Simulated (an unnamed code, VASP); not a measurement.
# Cross-check of SiAs2 (SiAs2 monolayer (from Pbam)) between VASP and the unnamed code, part 2 of 2

One calculation is typed for both programs; each brings its own data sets. How far apart do they land? Of the first pair: The structure shown is the start of the unnamed-code relaxation below; VASP solves that cell, so the two are compared at the walk's first step.

VASP 6.6.1 and the unnamed code.

So far. Step 4 (Comparison): The forces differ by 32 meV/Å r.m.s., which is 60.2 % of the r.m.s. force of 0.054 eV/Å (both taken over all components). Where the cell holds vacuum, a pressure given here is an average over it and none of the material.

## 5. The unnamed code: relaxation, LDA

This run makes the geometry at which the two programs are then compared.

The structure compared here is the end of the unnamed-code relaxation.

This is the run of step 2 again, met here at its other cell.

## 6. VASP: single point, LDA, relaxed cell, pair 2

The same cell, functional (in two slightly different forms), mesh and smearing now go to VASP, with its own data sets.

File INCAR:

```
SYSTEM = SiAs2
PREC = Accurate
ENCUT = 400
EDIFF = 1E-06
NELM = 120
ISMEAR = -1
SIGMA = 0.02
LREAL = .FALSE.
ALGO = Normal
GGA = CA
NBANDS = 40
LORBIT = 11
LWAVE = .FALSE.
LCHARG = .FALSE.
ISIF = 2
LDIPOL = .TRUE.
IDIPOL = 3
DIPOL = 0.5 0.5 0.419
LVHAR = .TRUE.
LASPH = .TRUE.
GGA_COMPAT = .FALSE.
EFERMI = MIDGAP
NELMDL = -8
KPAR = 2
```

File POSCAR:

```
SiAs2
1.0
    3.6134605074      0.0000000000      0.0000000000
    0.0000000000      9.9964332495      0.0000000000
    0.0000000000      0.0000000000     35.9016627744
Si As
4 8
Direct
    0.0000000000      0.0041027135      0.4094441710
    0.0000000000      0.5041027135      0.4275876174
    0.5000000000      0.2193747854      0.4597347916
    0.5000000000      0.7193747854      0.3772969969
    0.0000000000      0.9050338768      0.4710188845
    0.0000000000      0.4050338768      0.3660129040
    0.5000000000      0.0343386944      0.5005205068
    0.5000000000      0.5343386944      0.3365112816
    0.0000000000      0.8547629682      0.3584231539
    0.0000000000      0.3547629682      0.4786086345
    0.5000000000      0.1508396618      0.3970993715
    0.5000000000      0.6508396618      0.4399324170
```

File KPOINTS:

```
Automatic mesh
0
Gamma
9 3 1
0 0 0
```

PAW data sets: Si and As (LDA family, release 64).

Run with:

```bash
mpirun -np 2 vasp_std
```

The log of the run:

```text
[... set-up lines as in an earlier step ...]
 entering main loop
       N       E                     dE             d eps       ncg     rms          rms(c)
DAV:   1     0.369479344796E+03    0.36948E+03   -0.13941E+04   848   0.759E+02
DAV:   2    -0.111858178748E+02   -0.38067E+03   -0.36393E+03  1216   0.165E+02
DAV:   3    -0.658745030554E+02   -0.54689E+02   -0.54285E+02   984   0.678E+01
DAV:   4    -0.679834580339E+02   -0.21090E+01   -0.21006E+01  1112   0.167E+01
[...]
DAV:  26    -0.669351505776E+02   -0.67787E-05   -0.83957E-08   624   0.851E-04    0.100E-03
DAV:  27    -0.669351557062E+02   -0.51287E-05   -0.93555E-08   688   0.733E-04    0.380E-04
DAV:  28    -0.669351566121E+02   -0.90583E-06   -0.10868E-08   568   0.357E-04
   1 F= -.66935157E+02 E0= -.66935157E+02  d E =-.378097E-13
```

From OUTCAR (step 6):

```text
  Total        0.6722760      0.6584070      0.6867328      0.0000000      0.0000000      0.0000000
  in kB        0.8305681      0.8134336      0.8484288      0.0000000      0.0000000      0.0000000
  external PRESSURE =       0.8308101 kB  Pullay stress =       0.0000000 kB

 POSITION                                       TOTAL-FORCE (eV/Angst)
 -----------------------------------------------------------------------------------
      0.00000      0.04101     14.69973         0.000000     -0.010609      0.014776
      0.00000      5.03923     15.35111         0.000000     -0.010609     -0.014776
      1.80673      2.19297     16.50524         0.000000     -0.000933     -0.005123
      1.80673      7.19118     13.54559         0.000000     -0.000933      0.005123
      0.00000      9.04711     16.91036         0.000000     -0.076955     -0.011520
      0.00000      4.04889     13.14047         0.000000     -0.076955      0.011520
      1.80673      0.34326     17.96952         0.000000      0.025410      0.076336
      1.80673      5.34148     12.08131         0.000000      0.025410     -0.076336
      0.00000      8.54458     12.86799         0.000000      0.023203     -0.058096
      0.00000      3.54636     17.18285         0.000000      0.023203      0.058096
      1.80673      1.50786     14.25653         0.000000      0.039884     -0.062762
      1.80673      6.50608     15.79431         0.000000      0.039884      0.062762
 -----------------------------------------------------------------------------------
    total drift:                                0.000000      0.000272      0.000002

  FREE ENERGIE OF THE ION-ELECTRON SYSTEM (eV)
  ---------------------------------------------------
  free  energy   TOTEN  =       -66.9351566121 eV

  energy  without entropy=      -66.9351566121  energy(sigma->0) =      -66.93515661

[... 1 part as in an earlier step ...]

[... 2 further parts left out ...]
[key lines of the parts left out:]
E-fermi :  -2.6918
```

## 7. Differences

What differs besides the data sets and the points named for the pairs above, as far as they apply: the data sets hold 136 valence electrons in the unnamed code (on its default PAW (the set named soft_2) files) and 56 in VASP. Total energies have different zeros and are not compared.

The two programs side by side:

```csv
quantity,unnamed code,VASP,difference
gap on the k mesh (eV),1.189,1.167,+0.022
```

Forces on 7 of the 12 atoms, those with the largest forces and the largest differences (eV/Å; atoms numbered as in POSCAR):

```csv
atom,"unnamed code x, y, z","VASP x, y, z"
As5,"0.000, -0.002, 0.002","0.000, -0.077, -0.012"
As6,"0.000, -0.002, -0.002","0.000, -0.077, 0.012"
As7,"0.000, -0.001, -0.004","0.000, 0.025, 0.076"
As8,"0.000, -0.001, 0.004","0.000, 0.025, -0.076"
As9,"0.000, 0.001, 0.001","0.000, 0.023, -0.058"
As11,"0.000, 0.000, 0.002","0.000, 0.040, -0.063"
As12,"0.000, 0.000, -0.002","0.000, 0.040, 0.063"
```

The forces differ by 36 meV/Å r.m.s., where the r.m.s. force is 0.001 eV/Å in the unnamed code and 0.035 eV/Å in VASP: the atoms lie near their places of rest in the unnamed code, so a percentage would say little (all taken over all components). A gap on the mesh is an upper bound, since the band edges may lie between its points. Where the cell holds vacuum, a pressure given here is an average over it and none of the material.

## 8. Summary of results

```json
{
 "r.m.s. force difference (single point, LDA, start cell, pair 1)": "32 meV/Å",
 "r.m.s. force difference (single point, LDA, relaxed cell, pair 2)": "36 meV/Å"
}
```

In words: The r.m.s. force difference is 36 meV/Å (single point, LDA, relaxed cell, pair 2), beyond the 12 meV/Å picked in this series as the mark of a large difference. The data sets hold unlike numbers of valence electrons (136 in the unnamed code and 56 in VASP), so part of the differences may come from the potentials. What causes the difference of the single point, LDA, start cell, pair 1 pair stays open here. What causes the difference of the single point, LDA, relaxed cell, pair 2 pair stays open here. Such differences can come from data sets, numerical settings and the points named under the comparisons, not from the functional's error against experiment.

[Lines on the potential files, build, host, timing and source positions are cut from VASP's logs without a mark.]

[Logs are printed without paths, hosts, clocks, repeated set-up lines and the standing remarks that a program may print on its own settings, such as how far it seeks lower states.]

[Hosts, paths, dates, database ids (printed as entryN), source tags and the programs' standing remarks are cut or masked in the printed files.]

[VASP runs that did not converge can be left out without a line of their own.]
